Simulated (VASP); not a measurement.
# LuPd (Pm-3m) in VASP: notebook

Runs on LuPd. Level: PBEsol. Tasks: single point, relaxation of cell and atoms.

Program: VASP 6.6.1. These are calculated values, not measurements. Logs are shortened: lines on timing, memory, paths and dates and some standing lists are left out, and cuts for length are marked.

### Step 1. The cell of the first run

Symmetry: Pm-3m, No. 221, cubic system. The conventional cell has a = 3.388 Å, b = 3.388 Å, c = 3.388 Å, α = 90.00°, β = 90.00°, γ = 90.00°. Within 3.9 Å of Lu (site symmetry m-3m) lie 8 Pd at 2.93 Å and 6 Lu at 3.39 Å. Within 3.9 Å of Pd (site symmetry m-3m) lie 8 Lu at 2.93 Å and 6 Pd at 3.39 Å.

### Step 2. Single point, PBEsol

File INCAR:

```
PREC = Accurate
ENCUT = 520
EDIFF = 1E-6
ISMEAR = -1
SIGMA = 0.05
LREAL = F
LASPH = T
NELM = 100
ALGO = Normal
ISIF = 2
LWAVE = F
LCHARG = F
GGA = PS
NBANDS = 24
```

File KPOINTS:

```
Automatic mesh
0
Gamma
  14 14 14
```

File POSCAR:

```
LuPd
1.0
    3.3879384126      0.0000000000      0.0000000000
    0.0000000000      3.3879384126      0.0000000000
    0.0000000000      0.0000000000      3.3879384126
Lu Pd
1 1
Direct
    0.0000000000      0.0000000000      0.0000000000
    0.5000000000      0.5000000000      0.5000000000
```

Potentials or basis: VASP PAW PBE potentials, release 64 (Lu, Pd).

Command:

```
> cat potpaw_PBE.64/Lu/POTCAR potpaw_PBE.64/Pd/POTCAR > POTCAR
> mpirun -np 1 vasp_std > vasp.out
```

OUTCAR:

```text
PREC = Accurate
   ENCUT = 520
   EDIFF = 1E-6
   ISMEAR = -1
   LREAL = F
   LASPH = T
   NELM = 100
   ISIF = 2
   GGA = PS

 ion  position               nearest neighbor table
   1  0.000  0.000  0.000-   2 2.93   2 2.93   2 2.93   2 2.93   2 2.93   2 2.93   2 2.93   2 2.93

   2  0.500  0.500  0.500-   1 2.93   1 2.93   1 2.93   1 2.93   1 2.93   1 2.93   1 2.93   1 2.93

  LATTYP: Found a simple cubic cell.
 ALAT       =     3.3879384126

  Lattice vectors:

 A1 = (   3.3879384126,   0.0000000000,   0.0000000000)
 A2 = (   0.0000000000,   3.3879384126,   0.0000000000)
 A3 = (   0.0000000000,   0.0000000000,   3.3879384126)

Analysis of symmetry for initial positions (statically):
=====================================================================
 Subroutine PRICEL returns:
 Original cell was already a primitive cell.

 Routine SETGRP: Setting up the symmetry group for a
 simple cubic supercell.

 Subroutine GETGRP returns: Found 48 space group operations
 (whereof 48 operations were pure point group operations)
 out of a pool of 48 trial point group operations.

The static configuration has the point symmetry O_h .

Analysis of symmetry for dynamics (positions and initial velocities):
=====================================================================
 Subroutine PRICEL returns:
 Original cell was already a primitive cell.

 Routine SETGRP: Setting up the symmetry group for a
 simple cubic supercell.

 Subroutine GETGRP returns: Found 48 space group operations
 (whereof 48 operations were pure point group operations)
 out of a pool of 48 trial point group operations.

The dynamic configuration has the point symmetry O_h .

 Subroutine INISYM returns: Found 48 space group operations
 (whereof 48 operations are pure point group operations),
 and found     1 'primitive' translations

----------------------------------------------------------------------------------------

                                     Primitive cell

  volume of cell :      38.8872

  direct lattice vectors                    reciprocal lattice vectors
     3.387938413  0.000000000  0.000000000     0.295164752  0.000000000  0.000000000
     0.000000000  3.387938413  0.000000000     0.000000000  0.295164752  0.000000000
[... 79 lines left out ...]
   ISPIN  =      1    spin polarized calculation?
   LNONCOLLINEAR =      F non collinear calculations
   LSORBIT =      F    spin-orbit coupling
   LASPH  =      T    aspherical Exc in radial PAW
   ENCUT  =  520.0 eV  38.22 Ry    6.18 a.u.   6.30  6.30  6.30*2*pi/ulx,y,z
   NELM   =    100;   NELMIN=  2; NELMDL= -5     # of ELM steps
   EDIFF  = 0.1E-05   stopping-criterion for ELM
   LREAL  =      F    real-space projection
   EDIFFG = 0.1E-04   stopping-criterion for IOM
   NSW    =      0    number of steps for IOM
   IBRION =     -1    ionic relax: 0-MD 1-quasi-New 2-CG
   NFREE  =      0    steps in history (QN), initial steepest desc. (CG)
   ISIF   =      2    stress and relaxation
   ISYM   =      2    0-nonsym 1-usesym 2-fastsym
   POTIM  = 0.5000    time-step for ionic-motion
   TEBEG  =    0.0;   TEEND  =   0.0 temperature during run
   PSTRESS=    0.0 pullay stress
   NELECT =      35.0000    total number of electrons
   NUPDOWN=      -1.0000    fix difference up-down
   EMIN   =  10.00;   EMAX   =-10.00  energy-range for DOS
   EFERMI =   0.00;   METHOD = LEGACY
   ISMEAR =    -1;   SIGMA  =   0.05  broadening in eV -4-tet -1-fermi 0-gaus
   EFERMI_NEDOS =   21; number of points for ismear=-14 and -15
   IALGO  =     38    algorithm
   IMIX   =      4    mixing-type and parameters
     AMIX     =   0.40;   BMIX     =  1.00
     AMIX_MAG =   1.60;   BMIX_MAG =  1.00
  volume/ion in A,a.u.               =      19.44       131.21
  Fermi-wavevector in a.u.,A,eV,Ry     =   1.580624  2.986947 33.992434  2.498373
  Thomas-Fermi vector in A             =   2.680824
   LORBIT       =      0    0 simple, 1 ext, 2 COOP (PROOUT), +10 PAW based schemes
   GGA     = PS    functional components
   LHFCALC =     F    Hartree Fock is set to
   AEXX    =    0.0000 exact exchange contribution
   IVDW    =     0    specifies the selected vdW correction
   LEPSILON=     F    determine dielectric tensor
   LRPA    =     F    only Hartree local field effects (RPA)
 non-spin polarized calculation
  energy-cutoff  :      520.00
  volume of cell :       38.89
 maximum number of plane-waves:      1064
 NGX is ok and might be reduce to    28
   NGX = 13   NGY = 13   NGZ = 13

 number of electron      35.0000022 magnetization

 Free energy of the ion-electron system (eV)
  ---------------------------------------------------
  ext. energy  EPLUGINS =         0.00000000
  ---------------------------------------------------
  free energy    TOTEN  =       -12.71762803 eV

  energy without entropy =      -12.70944316  energy(sigma->0) =      -12.71353560

 E-fermi :   5.9525     XC(G=0): -12.3635

 val. band max:        5.9518708767   @ k =   0.4286   0.3571   0.1429
 cond. band min:       6.0019170670   @ k =   0.4286   0.3571   0.0714
 fundamental gap:      0.0500461903
 Fermi energy:         5.9524590735

 k-point     1 :       0.0000    0.0000    0.0000
  band No.  band energies     occupation
      1     -50.2890      2.00000
      2     -20.8372      2.00000
      3     -20.8372      2.00000
      4     -20.8372      2.00000
      5      -1.3515      2.00000
      6       1.0049      2.00000
[... 637 lines left out ...]
     23      12.6179      0.00000
     24      15.6348      0.00000

 [... further k-points ...]

------------------------ aborting loop because EDIFF is reached ----------------------------------------

  FORCE on cell =-STRESS in cart. coord.  units (eV):
  Direction    XX          YY          ZZ          XY          YZ          ZX
  --------------------------------------------------------------------------------------
  -------------------------------------------------------------------------------------
  Total        0.0546468      0.0546468      0.0546468      0.0000000      0.0000000      0.0000000
  in kB        2.2514856      2.2514856      2.2514856      0.0000000      0.0000000      0.0000000
  external PRESSURE =       2.2514856 kB  Pullay stress =       0.0000000 kB

 VOLUME and BASIS-vectors are now :
 -----------------------------------------------------------------------------
  energy-cutoff  :      520.00
  volume of cell :       38.89
      direct lattice vectors                 reciprocal lattice vectors
     3.387938413  0.000000000  0.000000000     0.295164752  0.000000000  0.000000000
     0.000000000  3.387938413  0.000000000     0.000000000  0.295164752  0.000000000
     0.000000000  0.000000000  3.387938413     0.000000000  0.000000000  0.295164752

 POSITION                                       TOTAL-FORCE (eV/Angst)
 -----------------------------------------------------------------------------------
      0.00000      0.00000      0.00000         0.000000      0.000000      0.000000
      1.69397      1.69397      1.69397         0.000000      0.000000      0.000000
 -----------------------------------------------------------------------------------
    total drift:                               -0.000000      0.000000      0.000000

  FREE ENERGIE OF THE ION-ELECTRON SYSTEM (eV)
  ---------------------------------------------------
  free  energy   TOTEN  =       -12.7176280320 eV

  energy  without entropy=      -12.7094431585  energy(sigma->0) =      -12.71353560
```

Run time: 1.9 min. Hardware: 1 thread of Intel Xeon 6975P-C (Granite Rapids), shared host; peak memory 0.25 GiB.

Results:

| Property | Result |
| --- | --- |
| Free energy | -12.7176 eV |
| Pressure | 0.2 GPa |
| Band gap on the k mesh | zero (an odd number of electrons rules out a gap without spin polarisation) |

Levels at points of the mesh, in eV from the Fermi level:
```
           k point  band 15  band 16  band 17  band 18  band 19  band 20
(0.00, 0.00, 0.00)    -3.00    -3.00    -3.00     1.65     1.65     5.92
(0.50, 0.00, 0.00)    -3.10    -3.10    -2.66    -0.92     0.31     2.23
(0.50, 0.50, 0.00)    -3.74    -2.19    -0.86     0.86     0.86     2.11
(0.50, 0.50, 0.50)    -2.15    -2.15    -1.32    -1.32    -1.32     4.44
```

Caveat: the PAW data sets were made with another functional, which shifts forces and pressure a little; spin-orbit coupling is left out, which moves the levels of the heavy elements.

### Step 3. Relaxation of cell and atoms, PBEsol, target pressure 1 GPa, at which the enthalpy is minimised

File INCAR:

```
SYSTEM = LuPd
ALGO = Normal
EDIFF = 1E-6
EDIFFG = -0.002
ENCUT = 600
GGA = PS
IBRION = 2
ISIF = 3
ISMEAR = -1
LASPH = .True.
LCHARG = .False.
LREAL = .False.
LWAVE = .False.
NELM = 60
NSW = 100
PREC = Accurate
PSTRESS = 10.0
SIGMA = 0.05
```

File KPOINTS:

```
k-points
0
Gamma
  14 14 14
  0 0 0
```

POSCAR is that of step 2.

Potentials or basis: VASP PAW PBE potentials, release 64 (Lu, Pd).

Command:

```
> cat potpaw_PBE.64/Lu/POTCAR potpaw_PBE.64/Pd/POTCAR > POTCAR
> mpirun -np 1 vasp_std > vasp.out
```

Run time: 15 min. Hardware: 1 thread of Intel Xeon 6975P-C (Granite Rapids), shared host; peak memory 0.29 GiB.

It converged, with:

| Quantity | Value |
| --- | --- |
| Free energy | -12.7174 eV |
| Relaxed volume | 19.33 Å³/atom |
| Relaxed cell | a = 3.381 Å, b = 3.381 Å, c = 3.381 Å, α = 90.00°, β = 90.00°, γ = 90.00° |
| Space group after relaxing (to 0.1 Å) | Pm-3m (No. 221) |
| Energy change on relaxing (the run minimises the enthalpy) | +0.5 meV/atom |
| Ionic steps | 16 |
| Pressure after relaxing | 1.0 GPa |
| Band gap on the k mesh | zero (an odd number of electrons rules out a gap without spin polarisation) |

The path:
```csv
step,energy change (eV),largest force (eV/Å),pressure (GPa),volume (Å³)
1,0.0000,0.0000,0.23,38.89
2,0.0035,0.0000,1.80,38.36
3,0.0009,0.0000,0.96,38.67
4,0.0010,0.0000,0.92,38.65
5,0.0021,0.0000,1.49,38.51
6,0.0011,0.0000,1.16,38.63
7,0.0010,0.0000,1.11,38.64
8,0.0006,0.0000,0.88,38.71
9,0.0008,0.0000,0.91,38.68
10,0.0009,0.0000,0.89,38.66
11,0.0009,0.0000,0.95,38.65
12,0.0010,0.0000,1.06,38.65
13,0.0010,0.0000,0.89,38.65
14,0.0010,0.0000,1.08,38.65
15,0.0010,0.0000,0.96,38.65
16,0.0010,0.0000,1.01,38.65
```

Final structure:
```
CELL_PARAMETERS angstrom
3.38106 0.00000 0.00000
0.00000 3.38106 0.00000
0.00000 0.00000 3.38106
ATOMIC_POSITIONS crystal
Lu 0.00000 0.00000 0.00000
Pd 0.50000 0.50000 0.50000
```

Levels at points of the mesh, in eV from the Fermi level:
| k point | band 13 | band 14 | band 15 | band 16 | band 17 | band 18 | band 19 | band 20 | band 21 |
| --- | --- | --- | --- | --- | --- | --- | --- | --- | --- |
| (0.00, 0.00, 0.00) | -4.78 | -4.78 | -3.02 | -3.02 | -3.02 | 1.65 | 1.65 | 5.95 | 5.95 |
| (0.50, 0.00, 0.00) | -3.82 | -3.79 | -3.12 | -3.12 | -2.68 | -0.92 | 0.29 | 2.23 | 2.23 |
| (0.50, 0.50, 0.00) | -4.83 | -3.77 | -3.77 | -2.20 | -0.87 | 0.87 | 0.87 | 2.12 | 5.04 |
| (0.50, 0.50, 0.50) | -3.82 | -3.82 | -2.16 | -2.16 | -1.35 | -1.35 | -1.35 | 4.47 | 7.20 |

Caveat: the cell is relaxed towards a set pressure, so the run minimises the enthalpy, not the energy; the PAW data sets were made with another functional, which shifts forces and pressure a little; spin-orbit coupling is left out, which moves the levels of the heavy elements.
